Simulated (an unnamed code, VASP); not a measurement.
# InP in two plane-wave programs

Wanted: the spread between two codes on one cell, functional and k mesh.

Calculated with the unnamed code; plane waves, with VASP 6.6.1 beside it; zone-centre phonons at r2SCAN.

### 1. The structure

It takes space group F-43m (No. 216, cubic). Conventional cell: a = 5.905 Å, b = 5.905 Å, c = 5.905 Å, α = 90.00°, β = 90.00°, γ = 90.00°. In has 4 P at 2.56 Å nearest. Nearest to P lie 4 In at 2.56 Å. Farther neighbours are not listed.

### 2. VASP: zone-centre phonons, r2SCAN

Second derivatives magnify differences that forces hide, and they need a tight electronic threshold.

Lines of VASP's logs that name or quote its potential files are left out.

Input file INCAR:

```
SYSTEM = InP
PREC = Accurate
ENCUT = 450
EDIFF = 1E-08
NELM = 100
ISMEAR = 0
SIGMA = 0.03
LREAL = .FALSE.
ALGO = Normal
METAGGA = R2SCAN
LASPH = .TRUE.
NBANDS = 15
LORBIT = 11
LWAVE = .FALSE.
LCHARG = .FALSE.
KPAR = 2
IBRION = 6
NFREE = 2
POTIM = 0.015
NSW = 1
ISIF = 2
```

Input file POSCAR:

```
InP
1.0
    0.0000000000      2.9526128225      2.9526128225
    2.9526128225      0.0000000000      2.9526128225
    2.9526128225      2.9526128225      0.0000000000
In P
1 1
Direct
    0.0000000000      0.0000000000      0.0000000000
    0.7500000000      0.7500000000      0.7500000000
```

Input file KPOINTS:

```
Automatic mesh
0
Gamma
6 6 6
0 0 0
```

The projector-augmented-wave data sets are In_d and P (PBE family, release 64).

On the command line:

```
> mpirun -np 2 vasp_std
```

Numbers of over 12 decimals in the logs are rounded to 6 here.

What it wrote:

```text
[banner, memory and clock lines left out]
running    2 mpi-ranks, on    1 nodes
 distrk:  each k-point on    1 cores,    2 groups
 distr:  one band on    1 cores,    1 groups

 POSCAR found type information on POSCAR InP
 POSCAR found :  2 types and       2 ions
|                                                                             |
|               ----> ADVICE to this user running VASP <----                  |
|                                                                             |
|     You enforced a specific xc type in the INCAR file but a different       |
|     [... a line on the potential file left out ...]
|     I HOPE YOU KNOW WHAT YOU ARE DOING!                                     |
|                                                                             |

 LDA part: xc-table for (None), standard interpolation
 POSCAR, INCAR and KPOINTS ok, starting setup
 FFT: planning ... GRIDC
 FFT: planning ... GRID_SOFT
 FFT: planning ... GRID
 WAVECAR not read
 entering main loop
       N       E                     dE             d eps       ncg     rms          rms(c)
DAV:   1     0.841000996065E+02    0.84100E+02   -0.79539E+03   480   0.121E+03
DAV:   2    -0.278163153221E+02   -0.11192E+03   -0.10662E+03   529   0.301E+02
DAV:   3    -0.356660119435E+02   -0.78497E+01   -0.77990E+01   613   0.809E+01
DAV:   4    -0.358838281248E+02   -0.21782E+00   -0.21773E+00   624   0.147E+01
DAV:   5    -0.358951040147E+02   -0.11276E-01   -0.11276E-01   730   0.283E+00    0.727E+00
DAV:   6    -0.322926217971E+02    0.36025E+01   -0.16913E+00   599   0.299E+01    0.386E+00
DAV:   7    -0.322768921735E+02    0.15730E-01   -0.27307E-01   571   0.415E+00    0.242E+00
DAV:   8    -0.322862720172E+02   -0.93798E-02   -0.17772E-02   620   0.127E+00    0.107E+00
DAV:   9    -0.322877765657E+02   -0.15045E-02   -0.23829E-03   602   0.407E-01    0.115E-01
DAV:  10    -0.322877877173E+02   -0.11152E-04   -0.37525E-04   634   0.216E-01    0.152E-01
DAV:  11    -0.322878184836E+02   -0.30766E-04   -0.36328E-05   682   0.506E-02    0.100E-01
DAV:  12    -0.322878154816E+02    0.30021E-05   -0.45084E-05   571   0.103E-01    0.707E-02
DAV:  13    -0.322878154927E+02   -0.11122E-07   -0.22592E-06   641   0.113E-02    0.383E-02
DAV:  14    -0.322878155606E+02   -0.67934E-07   -0.15937E-07   698   0.641E-03    0.182E-02
DAV:  15    -0.322878157736E+02   -0.21296E-06   -0.38293E-07   613   0.128E-02    0.139E-02
DAV:  16    -0.322878157535E+02    0.20106E-07   -0.27065E-08   570   0.209E-03    0.754E-03
DAV:  17    -0.322878157838E+02   -0.30299E-07   -0.11383E-08   387   0.135E-03    0.958E-04
DAV:  18    -0.322878157755E+02    0.83060E-08   -0.23208E-09   289   0.563E-04
   1 F= -.32287816E+02 E0= -.32287816E+02  d E =-.538028E-16
[...]
2 F= -.32286940E+02 E0= -.32286940E+02  d E =-.183712E-12
[...]
3 F= -.32286941E+02 E0= -.32286941E+02  d E =-.185179E-12
[...]
4 F= -.32286934E+02 E0= -.32286934E+02  d E =-.183862E-12
 Finite differences progress:
  Degree of freedom:   2/  2
  Displacement:        1/  2
  Total:               3/  4
 bond charge predicted
       N       E                     dE             d eps       ncg     rms          rms(c)
DAV:   1    -0.322841669968E+02    0.27671E-02   -0.29451E-01  1380   0.240E+00    0.295E-01
DAV:   2    -0.322868905277E+02   -0.27235E-02   -0.23595E-02  1871   0.103E+00    0.827E-02
DAV:   3    -0.322868977930E+02   -0.72652E-05   -0.43178E-04  1591   0.182E-01    0.404E-02
DAV:   4    -0.322869274096E+02   -0.29617E-04   -0.12117E-04  1840   0.102E-01    0.182E-02
DAV:   5    -0.322869330708E+02   -0.56613E-05   -0.23564E-05  1632   0.341E-02    0.101E-02
DAV:   6    -0.322869331053E+02   -0.34452E-07   -0.15500E-06  2102   0.105E-02    0.733E-03
DAV:   7    -0.322869332040E+02   -0.98776E-07   -0.55941E-07  1681   0.600E-03    0.480E-03
DAV:   8    -0.322869331939E+02    0.10142E-07   -0.11534E-07  1915   0.211E-03    0.120E-03
DAV:   9    -0.322869331956E+02   -0.17112E-08   -0.20147E-08  1394   0.860E-04
   5 F= -.32286933E+02 E0= -.32286933E+02  d E =-.184092E-12
 Finite differences progress:
  Degree of freedom:   2/  2
  Displacement:        2/  2
  Total:               4/  4
```

From OUTCAR (step 2):

```text
ion  position               nearest neighbor table
   1  0.000  0.000  0.000-   2 2.56   2 2.56   2 2.56   2 2.56
   2  0.750  0.750  0.750-   1 2.56   1 2.56   1 2.56   1 2.56

  LATTYP: Found a face centered cubic cell.
 ALAT       =     5.9052256450

 Subroutine GETGRP returns: Found 24 space group operations
 (whereof 24 operations were pure point group operations)

The static configuration has the point symmetry T_d .

 Found     16 irreducible k-points:

   k-points           NKPTS =     16   k-points in BZ     NKDIM =     16   number of bands    NBANDS=     15

   dimension x,y,z NGX =    30 NGY =   30 NGZ =   30
   dimension x,y,z NGXF=    60 NGYF=   60 NGZF=   60

   ENCUT  =  450.0 eV  33.07 Ry    5.75 a.u.   7.22  7.22  7.22*2*pi/ulx,y,z

   NELECT =      18.0000    total number of electrons

 k-points in reciprocal lattice and weights: Automatic mesh
   0.00000000  0.00000000  0.00000000       0.005
   0.16666667  0.00000000  0.00000000       0.037
   0.33333333  0.00000000  0.00000000       0.037
   0.50000000  0.00000000  0.00000000       0.019
   0.16666667  0.16666667  0.00000000       0.028
   0.33333333  0.16666667  0.00000000       0.111
   0.50000000  0.16666667  0.00000000       0.111
  -0.33333333  0.16666667  0.00000000       0.111
  -0.16666667  0.16666667  0.00000000       0.056
[...]
-0.33333333  0.33333333  0.16666667       0.111
  -0.33333333  0.50000000  0.16666667       0.056

 average (electrostatic) potential at core
       1-101.4511       2 -85.9554

 E-fermi :   4.9334

 k-point     1 :       0.0000    0.0000    0.0000
  band No.  band energies     occupation
    ...
      5      -9.6818      2.00000
      6      -7.0718      2.00000
      7       4.7424      2.00000
      8       4.7719      2.00000
      9       4.7997      2.00000
     10       5.8073      0.00000
     11       9.1920      0.00000
     12       9.2084      0.00000
     13       9.2265      0.00000
     14      13.7730      0.00000
    ...

 k-point     2 :       0.1667    0.0000    0.0000
  band No.  band energies     occupation
    ...
      5      -9.6812      2.00000
      6      -6.7537      2.00000
      7       2.6354      2.00000
      8       4.4416      2.00000
      9       4.4841      2.00000
     10       6.8689      0.00000
     11       9.5978      0.00000
     12       9.6393      0.00000
     13       9.6731      0.00000
     14      13.8215      0.00000
    ...

 k-point     3 :       0.3333    0.0000    0.0000
  band No.  band energies     occupation
    ...
      5      -9.6752      2.00000
      6      -5.9415      2.00000
      7       0.2083      2.00000
      8       3.9675      2.00000
      9       4.0164      2.00000
     10       6.7208      0.00000
     11       9.9481      0.00000
     12      10.0183      0.00000
     13      11.4325      0.00000
     14      14.1106      0.00000
    ...

  Total       -0.0043476     -0.0019644     -0.0019644      0.0000000     -0.1131837      0.0000000
  in kB       -0.1353031     -0.0611342     -0.0611342      0.0000000     -3.5224504      0.0000000
  external PRESSURE =      -0.0858572 kB  Pullay stress =       0.0000000 kB

  energy-cutoff  :      450.00
  volume of cell :       51.48
      direct lattice vectors                 reciprocal lattice vectors
     0.000000000  2.952612822  2.952612822    -0.169341539  0.169341539  0.169341539
     2.952612822  0.000000000  2.952612822     0.169341539 -0.169341539  0.169341539
     2.952612822  2.952612822  0.000000000     0.169341539  0.169341539 -0.169341539

 POSITION                                       TOTAL-FORCE (eV/Angst)
 -----------------------------------------------------------------------------------
      0.00000      0.00000      0.00000        -0.117498      0.000000      0.000000
      4.41392      4.42892      4.42892         0.117498      0.000000      0.000000
 -----------------------------------------------------------------------------------
    total drift:                                0.000239     -0.000000     -0.000000

  FREE ENERGIE OF THE ION-ELECTRON SYSTEM (eV)
  ---------------------------------------------------
  free  energy   TOTEN  =       -32.2869331956 eV

  energy  without entropy=      -32.2869331956  energy(sigma->0) =      -32.28693320

 Eigenvectors and eigenvalues of the dynamical matrix
 ----------------------------------------------------

   1 f  =    8.854741 THz    55.635978 2PiTHz  295.362364 cm-1    36.620249 meV
             X         Y         Z           dx          dy          dz
      0.000000  0.000000  0.000000    -0.460326    0.000000    0.000000
      4.428919  4.428919  4.428919     0.887750    0.000000    0.000000

   2 f  =    8.854741 THz    55.635978 2PiTHz  295.362364 cm-1    36.620249 meV
             X         Y         Z           dx          dy          dz
      0.000000  0.000000  0.000000     0.000000    0.460326    0.000000
      4.428919  4.428919  4.428919     0.000000   -0.887750    0.000000

   3 f  =    8.854741 THz    55.635978 2PiTHz  295.362364 cm-1    36.620249 meV
             X         Y         Z           dx          dy          dz
      0.000000  0.000000  0.000000     0.000000    0.000000   -0.460326
      4.428919  4.428919  4.428919     0.000000    0.000000    0.887750

   4 f/i=    0.005956 THz     0.037421 2PiTHz    0.198663 cm-1     0.024631 meV
             X         Y         Z           dx          dy          dz
      0.000000  0.000000  0.000000     0.000000   -0.887750    0.000000
      4.428919  4.428919  4.428919     0.000000   -0.460326    0.000000

   5 f/i=    0.005956 THz     0.037421 2PiTHz    0.198663 cm-1     0.024631 meV
             X         Y         Z           dx          dy          dz
      0.000000  0.000000  0.000000     0.000000    0.000000    0.887750
      4.428919  4.428919  4.428919     0.000000    0.000000    0.460326

   6 f/i=    0.005956 THz     0.037421 2PiTHz    0.198663 cm-1     0.024631 meV
             X         Y         Z           dx          dy          dz
      0.000000  0.000000  0.000000    -0.887750    0.000000    0.000000
      4.428919  4.428919  4.428919    -0.460326    0.000000    0.000000

 ELASTIC MODULI CONTR FROM IONIC RELAXATION (kBar)
 Direction    XX          YY          ZZ          XY          YZ          ZX
 --------------------------------------------------------------------------------
 XX          -0.0000     -0.0000     -0.0000     -0.0000      0.0000     -0.0000
 YY          -0.0000     -0.0000     -0.0000     -0.0000     -0.0000     -0.0000
 ZZ          -0.0000     -0.0000     -0.0000      0.0000     -0.0000     -0.0000
 XY          -0.0000     -0.0000      0.0000   -226.9563      0.0000      0.0000
 YZ           0.0000     -0.0000     -0.0000      0.0000   -226.9563     -0.0000
 ZX          -0.0000     -0.0000     -0.0000      0.0000     -0.0000   -226.9563
 --------------------------------------------------------------------------------

 total charge
# of ion       s       p       d       tot
------------------------------------------
    1        0.814   0.782   9.901  11.497
    2        1.017   1.507   0.000   2.523
--------------------------------------------------
tot          1.830   2.289   9.901  14.020

[... 3 further parts left out ...]
```

CONTCAR:

```
InP
   1.00000000000000
     0.0000000000000000    2.9526128224999999    2.9526128224999999
     2.9526128224999999    0.0000000000000000    2.9526128224999999
     2.9526128224999999    2.9526128224999999    0.0000000000000000
  In              P
     1     1
Direct
     0.0000000000000000    0.0000000000000000    0.0000000000000000
     0.7525401230878789    0.7474598769121209    0.7474598769121209
```

The last energy, forces, stress and levels in OUTCAR belong to the last displaced cell, not to the cell of POSCAR.

### 3. The unnamed code: zone-centre phonons, r2SCAN

The unnamed code runs on its default PAW (the set named soft_2) files.

The same cell, functional, mesh and smearing now go to the unnamed code, which takes its cutoff from its data sets.

Input file input.yaml:

```yaml
crystal:
  lattice:
    - [0.0, 2.9526128225, 2.9526128225]
    - [2.9526128225, 0.0, 2.9526128225]
    - [2.9526128225, 2.9526128225, 0.0]
  atoms:
    - { symbol: In, position: [0.0, 0.0, 0.0] }
    - { symbol: P, position: [0.75, 0.75, 0.75] }
hamiltonian:
  xc: r2scan
  pseudopotentials: { kind: paw }
kpoints:
  mp_grid: { grid: [6, 6, 6] }
scf:
  occupations: { method: gaussian, width: 0.03 }
phonons:
  method: dfpt
  qpoints: [[0, 0, 0]]
```

On the command line:

```
> dft run input.yaml --threads 4 --pin off --max-ram 9216MiB --backend cpu --events-out ev --progress --plain --runs-dir out
```

What it wrote:

```text
Engine: dft, x86_64-unknown-linux-gnu
Pseudopotentials: kind: paw
Pseudopotential: In, paw, valence charge 13, recommended cutoff 500 eV (meta_gga), In.paw
Pseudopotential: P, paw, valence charge 5, recommended cutoff 500 eV (meta_gga), P.paw
Functional definition: r2SCAN
  parameter k0 = 0.174
  parameter k1 = 0.065
  parameter a1 = 4.9479
  exchange = r2scan_x(k0 = k0, k1 = k1, a1 = a1)
  correlation = r2scan_c
Crystal: 2 atoms, lattice volume = 51.481 Å³
Basis set: ecut = 500 eV, 1291 PW (Γ), exchange–correlation on 160×160×160 points (125 copies of the dense FFT grid, shifted against one another)
Bands: 13, of which v1, the nominal top of the filled ones, is band 9 counted from 1 (8 counted from 0)
Symmetry: 24 space group operations
k-points: 46 of 216 (irreducible under 4 space group operations, time reversal used)
Non-local potential: In, projectors of the file, l = 0: 2, l = 1: 2, l = 2: 2, l = 3: 2
Non-local potential: P, projectors of the file, l = 0: 2, l = 1: 2, l = 2: 2
PAW form: soft (Blöchl's): semilocal exchange-correlation on the pseudo side does not see the compensation charge
PAW frozen core: In, regenerated for the run's functional (the file was generated under x = pbe(κ = 0.804, μ = 0.219515), c = pbe(β = 0.066725))
PAW frozen core: P, regenerated for the run's functional (the file was generated under x = pbe(κ = 0.804, μ = 0.219515), c = pbe(β = 0.066725))
PAW one-centre angular grid: In, 590 points (default); XC on 289 of its mesh's 2783 points in the sphere
PAW one-centre angular grid: P, 302 points (default); XC on 160 Gauss nodes
Initial density: superposition of atomic densities (neutral atoms: chi_scale 0, normalization atom), corrected by the library's trained network
Initial wavefunctions: pseudopotential atomic-orbital guess
Functional: x = r2scan, c = r2scan; τ floored in thin density (d = 2e-4 eV/Å³)
SCF iter   1: F=—  HF=-6371.721810 eV  |F-HF|=—  |Δ(HF+E_count)|=         —  Δρ=6.93e-3  dr2=1.81e-2  dr2_τ=1.04e-2  ethr=1.77e-3  ⟨swp⟩=6.1  Hψ=4092  notcnv=0
preconditioner: auto → none  [insulator: Δε(μ)=0.974 eV  Ē_g=15.471 eV  σ=0.030 eV  W_gap=1.00  n_scr=14 (ndim 8)  ℏωp=22.0 eV  f_vac=0.023  D(μ)=0.00/eV (n_scr^D=0)  ε∞_Penn≈3.0]
SCF iter   2: F=—  HF=-6371.729012 eV  |F-HF|=—  |Δ(HF+E_count)|=   7.20e-3  Δρ=1.84e-3  dr2=2.03e-3  dr2_τ=1.15e-4  ethr=1.00e-4  ⟨swp⟩=3.0  Hψ=1734  notcnv=0
SCF iter   3: F=—  HF=-6371.729000 eV  |F-HF|=—  |Δ(HF+E_count)|=   1.16e-5  Δρ=1.10e-3  dr2=3.68e-4  dr2_τ=1.08e-5  ethr=1.13e-5  ⟨swp⟩=3.0  Hψ=1033  notcnv=0
SCF iter   4: F=—  HF=-6371.729094 eV  |F-HF|=—  |Δ(HF+E_count)|=   9.38e-5  Δρ=4.84e-4  dr2=7.16e-5  dr2_τ=1.22e-6  ethr=2.05e-6  ⟨swp⟩=1.5  Hψ=658  notcnv=0
SCF iter   5: F=—  HF=-6371.729103 eV  |F-HF|=—  |Δ(HF+E_count)|=   9.37e-6  Δρ=9.78e-5  dr2=2.79e-6  dr2_τ=5.48e-8  ethr=3.98e-7  ⟨swp⟩=2.4  Hψ=986  notcnv=0
SCF iter   6: F=—  HF=-6371.729104 eV  |F-HF|=—  |Δ(HF+E_count)|=   4.38e-7  Δρ=1.46e-5  dr2=6.76e-8  dr2_τ=1.51e-9  ethr=1.55e-8  ⟨swp⟩=2.6  Hψ=1030  notcnv=0
SCF iter   7: F=—  HF=-6371.729106 eV  |F-HF|=—  |Δ(HF+E_count)|=   2.52e-6  Δρ=1.59e-6  dr2=1.36e-9  dr2_τ=1.29e-10  ethr=3.75e-10  ⟨swp⟩=2.0  Hψ=1012  notcnv=0
SCF iter   8: F=—  HF=-6371.729106 eV  |F-HF|=—  |Δ(HF+E_count)|=  2.80e-10  Δρ=1.84e-7  dr2=2.08e-11  dr2_τ=4.45e-13  ethr=7.57e-12  ⟨swp⟩=3.0  Hψ=1266  notcnv=0
SCF iter   9: F=-6371.729106 eV  HF=-6371.729106 eV  |F-HF|=5.46e-12  |Δ(HF+E_count)|=  5.46e-12  Δρ=2.21e-8  dr2=2.47e-13  dr2_τ=9.71e-15  ethr=1.00e-12  ⟨swp⟩=7.2  Hψ=3121  notcnv=0
SCF 1 converged in 9 iterations: F = -6371.729106 eV  dr2 = 2.47e-13
  greatest PAW one-centre occupation: 0.981 electrons in one spin orbital (limit 2), on the In atom at site 0 (counted from 0), in its partial waves of l = 2
DFPT response loops at Γ: preconditioner auto → none (the input reference at scf.mixing.eps_inf says where Resta's filter doesn't serve); β = 0.50; Broyden in place of MSR1
SCF converged after 9 iterations
Free energy (F): -6371.729106 eV
Harris-Foulkes:  -6371.729106 eV  (|F-HF|=5.46e-12)
Internal energy: -6371.729106 eV  (E = F + TS)
E sigma→0 (E₀):  -6371.729106 eV
Fermi energy:    7.055042 eV
--- Per-component energies (eV) ---
  E_band       = -65.813497
  E_kinetic    = 312.736765
  E_local      = -1413.323365  (includes V_loc(G=0)·N_el)
  E_nonlocal   = 401.520971
  E_hartree    = 558.212948
  E_xc         = -258.770199
  E_vxc        = -170.914008  (∫ρ·V_xc dr)
  E_paw        = -4761.414827  (= ΣΔE_a)
  E_vpaw       = -322.468438  (= ΣTr[D̂ρ^β])
  E_aug_tail   = 0.000008  (compensation charges beyond the density's cutoff)
  E_vtau       = 10.208664  (kinetic-family band-sum trace: ∫τ·v_τ [+ j·A + Jᵃ·Aᵃ] dr)
  E_ewald      = -1211.566111
  E_core_change = 0.874704  (= ΣΔE_core)
  E_smearing   = -0.000000  (= −TS)
  E_closure    = -0.000000  (closes the sum)
  Σ components = -6371.729106   (vs F -6371.729106, Δ=0.00e0)
--- Band table (eV; the first three rows and the last of 46) ---
  k-point 0: bands = [... 5 lower, -5.3035, 6.5386, 6.5386, 6.5386, 7.5705, 10.9617, 10.9617, 10.9617]
  k-point 1: bands = [... 5 lower, -4.9858, 4.3841, 6.2362, 6.2362, 8.6376, 11.3672, 11.4057, 11.4057]
  k-point 2: bands = [... 5 lower, -4.1727, 1.9532, 5.7612, 5.7612, 8.4962, 11.7440, 11.7440, 13.1973]
  k-point 45: bands = [... 5 lower, -3.0716, 1.0023, 3.4421, 4.4621, 10.4842, 11.1345, 12.6116, 14.3642]
--- Phonons (Γ-DFPT): 2 representative perturbations + reference, on 46 of 216 k-points (Σ response iterations 12) ---
  k mesh reduced under 4 symmetry operations, with k and −k counted as one. Each operation leaves every solved perturbation unchanged. A smaller set is not considered because the functional reads the kinetic-energy density
  ASR residual: 7.358e-5 → 0.000e0 eV/Å²; symmetrization residual: 1.772e-5 eV/Å²
  ASR residual per site (eV/Å²): 3.28e-5 7.36e-5
  Γ frequencies (cm⁻¹): 0.00 0.00 0.00 296.47 296.47 296.47
  non-analytic LO–TO correction: not included (Born effective charges unavailable; polar crystals: no LO–TO splitting at Γ)
--- Phonons (arbitrary-q DFPT): 1 explicit q-point ---
  q = [0, 0, 0] (of the zone-centre solve; hermiticity 4.50e-6, symmetrization 7.60e-14): -0.00 0.00 0.00 296.47 296.47 296.47
  sum rule: each row above includes the acoustic sum rule's correction from the zone centre's row sums; it moved no ω² by more than (0.80 cm⁻¹)²
```

Elapsed: 8.1 s, on 4 threads of Intel Xeon Platinum 8488C (Sapphire Rapids), shared host; peak memory 1.3 GiB; 27 s of CPU time.

### 4. Differences

Known differences besides the PAW data sets themselves: VASP keeps PBE cores, the unnamed code makes them for the functional; the cutoff is 500 eV in the unnamed code and 450 eV in VASP; VASP uses finite displacements, the unnamed code perturbation theory. Total energies have different zeros and are not compared.

Compared:

```csv
quantity,unnamed code,VASP,difference
mode 4 to 6 (cm⁻¹),296.5,295.4,+0.38 %
```

### 5. Summary of results

| Quantity | Value |
| --- | --- |
| difference in mode 4 to 6 (zone-centre phonons, r2SCAN) | 0.38 % |

In words: The difference in mode 4 to 6 is 0.38 % (zone-centre phonons, r2SCAN), within the 3 % picked in this series as the mark of a large difference. Differences of this kind measure data sets and numerical settings, not the functional's error against experiment.

[Lines on the potential files, build, host, timing and source positions are cut from VASP's logs without a mark.]

[Logs are printed without paths, hosts, clocks, repeated set-up lines and the standing remarks that a program may print on its own settings, such as how far it seeks lower states.]

[Hosts, paths, dates, database ids (printed as entryN), source tags and the programs' standing remarks are cut or masked in the printed files.]
